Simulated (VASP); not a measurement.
# CdAu (Pmma) in VASP: further runs, part 2 of 2

VASP 6.6.1.

## 4. Relaxation of the atoms, r2SCAN

This run uses another cell than the first one, of 18.42 Å³/atom.

POSCAR reads:

```
CdAu
1.0
    4.7646562300      0.0000000000      0.0000000000
    0.0000000000      3.1681041100      0.0000000000
    0.0000000000      0.0000000000      4.8816144900
Cd Au
2 2
Direct
    0.2500000000      0.0000000000      0.2954254700
    0.7500000000      0.0000000000      0.7045745300
    0.2500000000      0.5000000000      0.8002705800
    0.7500000000      0.5000000000      0.1997294200
```

INCAR.step1 reads:

```
  ALGO = Normal
  EDIFF = 1E-4
  ENCUT = 520
  GGA = PE
  ISMEAR = -1
  KPAR = 4
  LASPH = T
  LCHARG = F
  LREAL = F
  LWAVE = T
  NELM = 100
  PREC = Accurate
  SIGMA = 0.1
```

INCAR.step2 reads:

```
  ALGO = Normal
  EDIFF = 1E-6
  EDIFFG = -0.01
  ENCUT = 520
  IBRION = 2
  ISIF = 2
  ISMEAR = -1
  ISTART = 1
  KPAR = 4
  LASPH = T
  LCHARG = F
  LMIXTAU = T
  LREAL = F
  LWAVE = F
  METAGGA = R2SCAN
  NELM = 100
  NSW = 50
  PREC = Accurate
  SIGMA = 0.1
```

KPOINTS reads:

```
k-points
0
Gamma
  7 11 7
```

Potentials or basis: VASP PAW PBE potentials, release 64 (Cd, Au).

Launch:

```console
cat potpaw_PBE.64/Cd/POTCAR potpaw_PBE.64/Au/POTCAR > POTCAR
cp INCAR.step1 INCAR
mpirun -np 4 vasp_std > vasp.out
cp INCAR.step2 INCAR
mpirun -np 4 vasp_std > vasp.out
```

OUTCAR:

```text
EDIFF = 1E-6
   EDIFFG = -0.01
   ENCUT = 520
   IBRION = 2
   ISIF = 2
   ISMEAR = -1
   ISTART = 1
   LASPH = T
   LREAL = F
   METAGGA = R2SCAN
   NELM = 100
   NSW = 50
   PREC = Accurate

 ion  position               nearest neighbor table
   1  0.250  0.000  0.295-   3 2.89   3 2.89   4 2.90   4 2.90   4 2.90   4 2.90   3 2.93   3 2.93
                             2 3.11   2 3.11   2 3.74   2 3.74
   2  0.750  0.000  0.705-   4 2.89   4 2.89   3 2.90   3 2.90   3 2.90   3 2.90   4 2.93   4 2.93
                             1 3.11   1 3.11   1 3.74   1 3.74
   3  0.250  0.500  0.800-   1 2.89   1 2.89   2 2.90   2 2.90   2 2.90   2 2.90   1 2.93   1 2.93
                             4 3.08   4 3.08
   4  0.750  0.500  0.200-   2 2.89   2 2.89   1 2.90   1 2.90   1 2.90   1 2.90   2 2.93   2 2.93
                             3 3.08   3 3.08

  LATTYP: Found a simple orthorhombic cell.
 ALAT       =     3.1681041100
 B/A-ratio  =     1.5039455979
 C/A-ratio  =     1.5408630274

  Lattice vectors:

 A1 = (   0.0000000000,  -3.1681041100,   0.0000000000)
 A2 = (   4.7646562300,   0.0000000000,   0.0000000000)
 A3 = (   0.0000000000,   0.0000000000,   4.8816144900)

Analysis of symmetry for initial positions (statically):
=====================================================================
 Subroutine PRICEL returns:
 Original cell was already a primitive cell.

 Routine SETGRP: Setting up the symmetry group for a
 simple orthorhombic supercell.

 Subroutine GETGRP returns: Found  8 space group operations
 (whereof  4 operations were pure point group operations)
 out of a pool of  8 trial point group operations.

The static configuration has the point symmetry C_2h.
 The point group associated with its full space group is D_2h.

Analysis of symmetry for dynamics (positions and initial velocities):
=====================================================================
 Subroutine PRICEL returns:
 Original cell was already a primitive cell.

[... 138 lines left out ...]
   LHFCALC =     F    Hartree Fock is set to
   AEXX    =    0.0000 exact exchange contribution
   IVDW    =     0    specifies the selected vdW correction
   LEPSILON=     F    determine dielectric tensor
   LRPA    =     F    only Hartree local field effects (RPA)
 conjugate gradient relaxation of ions
 non-spin polarized calculation
  energy-cutoff  :      520.00
  volume of cell :       73.69
 maximum number of plane-waves:      2007
 NGX is ok and might be reduce to    36
   NGX = 17   NGY = 11   NGZ = 19

--------------------------------------- Ionic step        1  -------------------------------------------

 number of electron      46.0000025 magnetization

 Free energy of the ion-electron system (eV)
  ---------------------------------------------------
  ext. energy  EPLUGINS =         0.00000000
  ---------------------------------------------------
  free energy    TOTEN  =      -142.19273278 eV

  energy without entropy =     -142.15192503  energy(sigma->0) =     -142.17232890

------------------------ aborting loop because EDIFF is reached ----------------------------------------

  FORCE on cell =-STRESS in cart. coord.  units (eV):
  Direction    XX          YY          ZZ          XY          YZ          ZX
  --------------------------------------------------------------------------------------
  -------------------------------------------------------------------------------------
  Total        1.4320304      1.2627499      1.5295440      0.0000000      0.0000000      0.0000000
  in kB       31.1363944     27.4557581     33.2566173      0.0000000      0.0000000      0.0000000
  external PRESSURE =      30.6162566 kB  Pullay stress =       0.0000000 kB
[... 177 lines left out ...]
--------------------------------------- Ionic step        6  -------------------------------------------

 number of electron      46.0000034 magnetization

 Free energy of the ion-electron system (eV)
  ---------------------------------------------------
  ext. energy  EPLUGINS =         0.00000000
  ---------------------------------------------------
  free energy    TOTEN  =      -142.19319577 eV

  energy without entropy =     -142.15234600  energy(sigma->0) =     -142.17277088

 E-fermi :   6.2117     XC(G=0): -12.9349

 val. band max:        6.2084764176   @ k =   0.0000   0.1818   0.0000
 cond. band min:       6.2193743855   @ k =   0.1429   0.2727   0.2857
 fundamental gap:      0.0108979679
 Fermi energy:         6.2116931498

 k-point     1 :       0.0000    0.0000    0.0000
  band No.  band energies     occupation
      1      -3.8741      2.00000
      2      -3.8016      2.00000
      3      -3.7733      2.00000
      4      -3.6958      2.00000
      5      -3.5402      2.00000
      6      -3.1910      2.00000
[... 709 lines left out ...]
     26      11.2744      0.00000
     27      11.6093      0.00000

 [... further k-points ...]

------------------------ aborting loop because EDIFF is reached ----------------------------------------

  FORCE on cell =-STRESS in cart. coord.  units (eV):
  Direction    XX          YY          ZZ          XY          YZ          ZX
  --------------------------------------------------------------------------------------
  -------------------------------------------------------------------------------------
  Total        1.3799285      1.2130136      1.5683782      0.0000000      0.0000000     -0.0000000
  in kB       30.0035525     26.3743499     34.1009828      0.0000000      0.0000000     -0.0000000
  external PRESSURE =      30.1596284 kB  Pullay stress =       0.0000000 kB
[... 19 lines left out ...]
  FREE ENERGIE OF THE ION-ELECTRON SYSTEM (eV)
  ---------------------------------------------------
  free  energy   TOTEN  =      -142.1931957672 eV

  energy  without entropy=     -142.1523459993  energy(sigma->0) =     -142.17277088

 reached required accuracy - stopping structural energy minimisation
```

OUTCAR.step1:

```text
EDIFF = 1E-4
   ENCUT = 520
   GGA = PE
   ISMEAR = -1
   LASPH = T
[... 955 lines left out ...]
      1.19116      0.00000      1.44215        -0.000000      0.000000      0.040403
      3.57349      0.00000      3.43946         0.000000      0.000000     -0.040403
      1.19116      1.58405      3.90661        -0.000000     -0.000000      0.003005
      3.57349      1.58405      0.97500         0.000000     -0.000000     -0.003005
 -----------------------------------------------------------------------------------
    total drift:                                0.000000     -0.000000     -0.000000

  FREE ENERGIE OF THE ION-ELECTRON SYSTEM (eV)
  ---------------------------------------------------
  free  energy   TOTEN  =        -8.5623121170 eV

  energy  without entropy=       -8.5189601182  energy(sigma->0) =       -8.54063612
```

Wall time 3.1 min (4 MPI ranks of Intel Xeon 6975P-C (Granite Rapids), shared host); peak memory 0.3 GiB.

What came out:

| Property | Result |
| --- | --- |
| Free energy | -142.1932 eV |
| Energy gained by relaxing | 0.1 meV/atom |
| Ionic steps | 6 |
| Pressure after relaxing | 3.0 GPa |
| Band gap on the k mesh | zero (bands 23 and 24 overlap by 5.02 eV) |

The path:
```tsv
step	energy change (eV)	largest force (eV/Å)	pressure (GPa)
1	0.0000	0.0282	3.06
2	-0.0001	0.0195	3.04
3	-0.0001	0.0252	3.02
4	-0.0002	0.0233	3.02
5	-0.0003	0.0150	3.02
6	-0.0005	0.0013	3.02
```

Final structure:
```yaml
crystal:
  lattice:
    - [4.76466, 0.00000, 0.00000]
    - [0.00000, 3.16810, 0.00000]
    - [0.00000, 0.00000, 4.88161]
  atoms:
    - { symbol: Cd, position: [0.25000, 0.00000, 0.29850] }
    - { symbol: Cd, position: [0.75000, 0.00000, 0.70150] }
    - { symbol: Au, position: [0.25000, 0.50000, 0.80304] }
    - { symbol: Au, position: [0.75000, 0.50000, 0.19696] }
```

Levels at points of the mesh, in eV from the Fermi level:
```
           k point  band 19  band 20  band 21  band 22  band 23  band 24  band 25  band 26  band 27
(0.00, 0.00, 0.00)    -3.82    -3.75    -3.75    -1.74    -1.54    -0.24     2.04     4.95     5.25
```

Caveat: the PAW data sets were made with another functional, which shifts forces and pressure a little; spin-orbit coupling is left out, which moves the levels of the heavy elements.

## 5. The runs side by side

```tsv
cell	gap on the mesh (eV)	pressure (GPa)
atoms relaxed from a = 4.699, b = 3.124, c = 4.814 Å, 4 atoms	none	8.7
atoms relaxed from a = 4.732, b = 3.146, c = 4.848 Å, 4 atoms	none	5.7
atoms relaxed from a = 4.765, b = 3.168, c = 4.882 Å, 4 atoms	none	3.0
```

Alike in all rows: task relaxation of the atoms; level r2SCAN; potentials or basis VASP PAW PBE potentials, release 64 (Cd, Au); no spin polarisation; k mesh 7 × 11 × 7; cutoff (eV) 520; smearing fermi-dirac 0.1 eV.

Caveats: the PAW data sets were made with another functional, which shifts forces and pressure a little; spin-orbit coupling is left out, which moves the levels of the heavy elements.

Total energies depend on the potentials used, so only differences within one code and one set of settings carry meaning.

The gap in the log of VASP goes by the Fermi energy; the results here count the filled bands.